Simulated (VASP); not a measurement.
# LaSiI (P-3m1) in VASP: single point with r2SCAN

Aim: the single point of LaSiI with r2SCAN.

All numbers are computed with VASP 6.6.1; they aren't measurements. Logs are shortened: lines on timing, memory, paths and dates and some standing lists are left out, and cuts for length are marked.

**1. The cell of the first run**

Symmetry: P-3m1, No. 164, trigonal system. The conventional cell has a = 4.237 Å, b = 4.237 Å, c = 12.228 Å, α = 90.00°, β = 90.00°, γ = 120.00°. I (site symmetry 3m) has 3 La at 3.28 Å and 9 I at 4.24 to 4.45 Å and 1 Si at 4.32 Å within 4.5 Å. La (site symmetry 3m) has 6 Si at 3.16 to 3.24 Å and 3 I at 3.28 Å and 7 La at 4.13 to 4.24 Å within 4.3 Å. Si (site symmetry 3m) has 3 Si at 2.45 Å and 6 La at 3.16 to 3.24 Å within 3.3 Å.

**2. Single point, r2SCAN**

POSCAR reads:

```
LaSiI
1.0
    4.2366831562      0.0000000000      0.0000000000
   -2.1183415781      3.6690752410      0.0000000000
    0.0000000000      0.0000000000     12.2281818806
I La Si
2 2 2
Direct
    0.3333333333      0.6666666667      0.6521375558
    0.6666666667      0.3333333333      0.3478624442
    0.0000000000      0.0000000000      0.1687223532
    0.0000000000      0.0000000000      0.8312776468
    0.3333333333      0.6666666667      0.0050750599
    0.6666666667      0.3333333333      0.9949249401
```

INCAR.step1 reads:

```
ALGO = Normal ; EDIFF = 1E-4
ENCUT = 520 ; GGA = PE
ISMEAR = 0 ; LASPH = T
LCHARG = F ; LREAL = F
LWAVE = T ; NBANDS = 31
NELM = 60 ; PREC = Accurate
SIGMA = 0.05
```

INCAR.step2 reads:

```
ALGO = Normal ; EDIFF = 1E-6
ENCUT = 520 ; ISIF = 2
ISMEAR = 0 ; ISTART = 1
LASPH = T ; LCHARG = F
LMIXTAU = T ; LREAL = F
LWAVE = F ; METAGGA = R2SCAN
NBANDS = 31 ; NELM = 60
PREC = Accurate ; SIGMA = 0.05
```

KPOINTS reads:

```
k-points
0
Gamma
  9 9 4
```

Potentials or basis: VASP PAW PBE potentials, release 64 (I, La, Si).

Launch:

```console
$ cat potpaw_PBE.64/I/POTCAR potpaw_PBE.64/La/POTCAR potpaw_PBE.64/Si/POTCAR > POTCAR
$ cp INCAR.step1 INCAR
$ mpirun -np 1 vasp_std > vasp.out
$ cp INCAR.step2 INCAR
$ mpirun -np 1 vasp_std > vasp.out
```

OUTCAR:

```text
EDIFF = 1E-6
   ENCUT = 520
   ISIF = 2
   ISMEAR = 0
   ISTART = 1
   LASPH = T
   LREAL = F
   METAGGA = R2SCAN
   NELM = 60
   PREC = Accurate

 ion  position               nearest neighbor table
   1  0.333  0.667  0.652-   4 3.28   4 3.28   4 3.28
   2  0.667  0.333  0.348-   3 3.28   3 3.28   3 3.28
   3  0.000  0.000  0.169-   5 3.16   5 3.16   5 3.16   6 3.24   6 3.24   6 3.24   2 3.28   2 3.28
                             2 3.28
   4  0.000  0.000  0.831-   6 3.16   6 3.16   6 3.16   5 3.24   5 3.24   5 3.24   1 3.28   1 3.28
                             1 3.28
   5  0.333  0.667  0.005-   6 2.45   6 2.45   6 2.45   3 3.16   3 3.16   3 3.16   4 3.24   4 3.24
                             4 3.24
   6  0.667  0.333  0.995-   5 2.45   5 2.45   5 2.45   4 3.16   4 3.16   4 3.16   3 3.24   3 3.24
                             3 3.24

  LATTYP: Found a hexagonal cell.
 ALAT       =     4.2366831562
 C/A-ratio  =     2.8862630104

  Lattice vectors:

 A1 = (   4.2366831562,   0.0000000000,   0.0000000000)
 A2 = (  -2.1183415781,   3.6690752410,   0.0000000000)
 A3 = (   0.0000000000,   0.0000000000,  12.2281818806)

Analysis of symmetry for initial positions (statically):
=====================================================================
 Subroutine PRICEL returns:
 Original cell was already a primitive cell.

 Routine SETGRP: Setting up the symmetry group for a
 hexagonal supercell.

 Subroutine GETGRP returns: Found 12 space group operations
 (whereof 12 operations were pure point group operations)
 out of a pool of 24 trial point group operations.

The static configuration has the point symmetry D_3d.

Analysis of symmetry for dynamics (positions and initial velocities):
=====================================================================
 Subroutine PRICEL returns:
 Original cell was already a primitive cell.

 Routine SETGRP: Setting up the symmetry group for a
 hexagonal supercell.

 Subroutine GETGRP returns: Found 12 space group operations
 (whereof 12 operations were pure point group operations)
 out of a pool of 24 trial point group operations.

The dynamic configuration has the point symmetry D_3d.

 Subroutine INISYM returns: Found 12 space group operations
 (whereof 12 operations are pure point group operations),
 and found     1 'primitive' translations

----------------------------------------------------------------------------------------

                                     Primitive cell

  volume of cell :     190.0835

  direct lattice vectors                    reciprocal lattice vectors
     4.236683156  0.000000000  0.000000000     0.236033700  0.136274120  0.000000000
    -2.118341578  3.669075241  0.000000000     0.000000000  0.272548240  0.000000000
     0.000000000  0.000000000 12.228181881     0.000000000  0.000000000  0.081778306

  length of vectors
     4.236683156  4.236683156 12.228181881     0.272548240  0.272548240  0.081778306

  position of ions in fractional coordinates (direct lattice)
     0.333333333  0.666666667  0.652137556
     0.666666667  0.333333333  0.347862444
     0.000000000  0.000000000  0.168722353
     0.000000000  0.000000000  0.831277647
     0.333333333  0.666666667  0.005075060
     0.666666667  0.333333333  0.994924940

  ion indices of the primitive-cell ions
   primitive index   ion index
                 1           1
                 2           2
                 3           3
                 4           4
                 5           5
                 6           6

----------------------------------------------------------------------------------------

 KPOINTS: k-points

Automatic generation of k-mesh.
 Grid dimensions read from file:
 generate k-points for:    9    9    4

 Generating k-lattice:

  Cartesian coordinates                     Fractional coordinates (reciprocal lattice)
     0.026225967  0.015141569  0.000000000     0.111111111  0.000000000  0.000000000
     0.000000000  0.030283138  0.000000000     0.000000000  0.111111111  0.000000000
     0.000000000  0.000000000  0.020444577     0.000000000  0.000000000  0.250000000

  Length of vectors
     0.030283138  0.030283138  0.020444577

  Shift w.r.t. Gamma in fractional coordinates (k-lattice)
     0.000000000  0.000000000  0.000000000

 Subroutine IBZKPT returns following result:
 ===========================================

 Found     43 irreducible k-points:

 Following reciprocal coordinates:
            Coordinates               Weight
  0.000000  0.000000  0.000000      1.000000
  0.111111  0.000000  0.000000      6.000000
  0.222222  0.000000  0.000000      6.000000
  0.333333  0.000000  0.000000      6.000000
  0.444444  0.000000  0.000000      6.000000
  0.111111  0.111111  0.000000      6.000000
[... 16 lines left out ...]
  0.222222  0.111111  0.250000     12.000000
 -0.111111  0.333333  0.250000     12.000000
 [... further k-points ...]
   k-points           NKPTS =     43   k-points in BZ     NKDIM =     43   number of bands    NBANDS=     31
   number of dos      NEDOS =    301   number of ions     NIONS =      6
   total plane-waves  NPLWV =  98304
   dimension x,y,z NGX =    32 NGY =   32 NGZ =   96
   dimension x,y,z NGXF=    64 NGYF=   64 NGZF=  192
   ions per type =               2   2   2
   NGX,Y,Z   is equivalent  to a cutoff of  12.56, 12.56, 13.05 a.u.
   NGXF,Y,Z  is equivalent  to a cutoff of  25.11, 25.11, 26.10 a.u.
 SYSTEM =  unknown system
   PREC   = accura    normal or accurate (medium, high low for compatibility)
   ISTART =      1    job   : 0-new  1-cont  2-samecut
   ICHARG =      0    charge: 1-file 2-atom 10-const
   ISPIN  =      1    spin polarized calculation?
   LNONCOLLINEAR =      F non collinear calculations
   LSORBIT =      F    spin-orbit coupling
   LASPH  =      T    aspherical Exc in radial PAW
   ENCUT  =  520.0 eV  38.22 Ry    6.18 a.u.   7.88  7.88 22.74*2*pi/ulx,y,z
   NELM   =     60;   NELMIN=  2; NELMDL=  0     # of ELM steps
   EDIFF  = 0.1E-05   stopping-criterion for ELM
   LREAL  =      F    real-space projection
[... 7 lines left out ...]
   TEBEG  =    0.0;   TEEND  =   0.0 temperature during run
   PSTRESS=    0.0 pullay stress
   NELECT =      44.0000    total number of electrons
   NUPDOWN=      -1.0000    fix difference up-down
   EMIN   =  10.00;   EMAX   =-10.00  energy-range for DOS
   EFERMI =   0.00;   METHOD = LEGACY
   ISMEAR =     0;   SIGMA  =   0.05  broadening in eV -4-tet -1-fermi 0-gaus
   EFERMI_NEDOS =   21; number of points for ismear=-14 and -15
   IALGO  =     38    algorithm
   IMIX   =      4    mixing-type and parameters
     AMIX     =   0.40;   BMIX     =  1.00
     AMIX_MAG =   1.60;   BMIX_MAG =  1.00
  volume/ion in A,a.u.               =      31.68       213.79
  Fermi-wavevector in a.u.,A,eV,Ry     =   1.005181  1.899516 13.747172  1.010389
  Thomas-Fermi vector in A             =   2.137844
   LORBIT       =      0    0 simple, 1 ext, 2 COOP (PROOUT), +10 PAW based schemes
   METAGGA = R2SCAN    functional components
   LHFCALC =     F    Hartree Fock is set to
   AEXX    =    0.0000 exact exchange contribution
   IVDW    =     0    specifies the selected vdW correction
   LEPSILON=     F    determine dielectric tensor
   LRPA    =     F    only Hartree local field effects (RPA)
 non-spin polarized calculation
 Gauss-broadening in eV      SIGMA  =   0.05
  energy-cutoff  :      520.00
  volume of cell :      190.08
 maximum number of plane-waves:      5153
   NGX = 15   NGY = 15   NGZ = 45

 number of electron      43.9999999 magnetization

 Free energy of the ion-electron system (eV)
  ---------------------------------------------------
  ext. energy  EPLUGINS =         0.00000000
  ---------------------------------------------------
  free energy    TOTEN  =      -133.78598254 eV

  energy without entropy =     -133.78306255  energy(sigma->0) =     -133.78452255

 E-fermi :   6.3708     XC(G=0):  -9.4237

 val. band max:        6.3402585214   @ k =   0.3333   0.2222   0.0000
 cond. band min:       6.4024140034   @ k =   0.2222   0.2222   0.5000
 fundamental gap:      0.0621554820
 Fermi energy:         6.3708362010

 k-point     1 :       0.0000    0.0000    0.0000
  band No.  band energies     occupation
      1     -27.7575      2.00000
      2     -27.7431      2.00000
      3     -11.5010      2.00000
      4     -11.1830      2.00000
      5     -10.9069      2.00000
      6     -10.9069      2.00000
[... 23 lines left out ...]
     30       8.5108      0.00000
     31       8.5181      0.00000

 k-point     2 :       0.1111    0.0000    0.0000
  band No.  band energies     occupation
      1     -27.7534      2.00000
      2     -27.7391      2.00000
      3     -11.4719      2.00000
      4     -11.1649      2.00000
      5     -10.9779      2.00000
      6     -10.9390      2.00000
[... 23 lines left out ...]
     30       8.5034      0.00000
     31       8.5313      0.00000

 k-point     3 :       0.2222    0.0000    0.0000
  band No.  band energies     occupation
      1     -27.7428      2.00000
      2     -27.7290      2.00000
      3     -11.3970      2.00000
      4     -11.1528      2.00000
      5     -11.1303      2.00000
      6     -11.0638      2.00000
[... 23 lines left out ...]
     30       8.5336      0.00000
     31       8.5343      0.00000

 k-point     4 :       0.3333    0.0000    0.0000
  band No.  band energies     occupation
      1     -27.7307      2.00000
      2     -27.7174      2.00000
      3     -11.3361      2.00000
      4     -11.3045      2.00000
      5     -11.2464      2.00000
      6     -11.0438      2.00000
[... 635 lines left out ...]
     30       8.4887      0.00000
     31       8.5818      0.00000

 k-point    23 :       0.2222    0.1111    0.2500
  band No.  band energies     occupation
      1     -27.7346      2.00000
      2     -27.7212      2.00000
      3     -11.3392      2.00000
      4     -11.2480      2.00000
      5     -11.1910      2.00000
      6     -11.0615      2.00000
[... 23 lines left out ...]
     30       8.5477      0.00000
     31       8.5941      0.00000

 k-point    24 :      -0.1111    0.3333    0.2500
  band No.  band energies     occupation
      1     -27.7346      2.00000
      2     -27.7212      2.00000
      3     -11.3391      2.00000
      4     -11.2482      2.00000
      5     -11.1909      2.00000
      6     -11.0615      2.00000
[... 23 lines left out ...]
     30       8.5569      0.00000
     31       8.5947      0.00000

 [... further k-points ...]

------------------------ aborting loop because EDIFF is reached ----------------------------------------

  FORCE on cell =-STRESS in cart. coord.  units (eV):
  Direction    XX          YY          ZZ          XY          YZ          ZX
  --------------------------------------------------------------------------------------
  -------------------------------------------------------------------------------------
  Total       -0.1014815     -0.1014815     -0.1443117      0.0000000     -0.0000000      0.0000000
  in kB       -0.8553680     -0.8553680     -1.2163752      0.0000000     -0.0000000      0.0000000
  external PRESSURE =      -0.9757037 kB  Pullay stress =       0.0000000 kB

 VOLUME and BASIS-vectors are now :
 -----------------------------------------------------------------------------
  energy-cutoff  :      520.00
  volume of cell :      190.08
      direct lattice vectors                 reciprocal lattice vectors
     4.236683156  0.000000000  0.000000000     0.236033700  0.136274120  0.000000000
    -2.118341578  3.669075241  0.000000000     0.000000000  0.272548240  0.000000000
     0.000000000  0.000000000 12.228181881     0.000000000  0.000000000  0.081778306

 POSITION                                       TOTAL-FORCE (eV/Angst)
 -----------------------------------------------------------------------------------
     -0.00000      2.44605      7.97446        -0.000000      0.000000      0.007906
      2.11834      1.22303      4.25373         0.000000     -0.000000     -0.007906
      0.00000      0.00000      2.06317        -0.000000      0.000000     -0.015727
      0.00000      0.00000     10.16501        -0.000000     -0.000000      0.015727
     -0.00000      2.44605      0.06206        -0.000000     -0.000000      0.002501
      2.11834      1.22303     12.16612         0.000000      0.000000     -0.002501
 -----------------------------------------------------------------------------------
    total drift:                                0.000000     -0.000000      0.000000

  FREE ENERGIE OF THE ION-ELECTRON SYSTEM (eV)
  ---------------------------------------------------
  free  energy   TOTEN  =      -133.7859825369 eV

  energy  without entropy=     -133.7830625543  energy(sigma->0) =     -133.78452255
```

It took 13 min on 1 thread of Intel Xeon Platinum 8488C (Sapphire Rapids), shared host; peak memory 0.52 GiB.

Results:

```yaml
Free_energy: -133.7860 eV
Pressure: -0.1 GPa
Largest_force: 0.016 eV/Å
Band_gap_on_the_k_mesh: zero (bands 22 and 23 overlap by 1.16 eV)
```

Forces on the atoms (eV/Å):
```
I    0.000  0.000  0.008
I    0.000  0.000 -0.008
La   0.000  0.000 -0.016
La   0.000  0.000  0.016
Si   0.000  0.000  0.003
Si   0.000  0.000 -0.003
```

Levels at points of the mesh, in eV from the Fermi level:
```csv
k point,band 18,band 19,band 20,band 21,band 22,band 23,band 24,band 25,band 26,band 27
"(0.00, 0.00, 0.00)",-2.64,-2.57,-2.57,-1.33,-0.55,-0.30,-0.30,1.20,1.20,1.30
"(0.00, 0.00, 0.50)",-2.74,-2.51,-2.51,-1.37,-0.36,-0.31,-0.31,1.20,1.20,1.31
```

Caveat: the PAW data sets were made with another functional, which shifts forces and pressure a little; spin-orbit coupling is left out, which moves the levels of the heavy elements.

The gap in the log of VASP goes by the Fermi energy; the results here count the filled bands.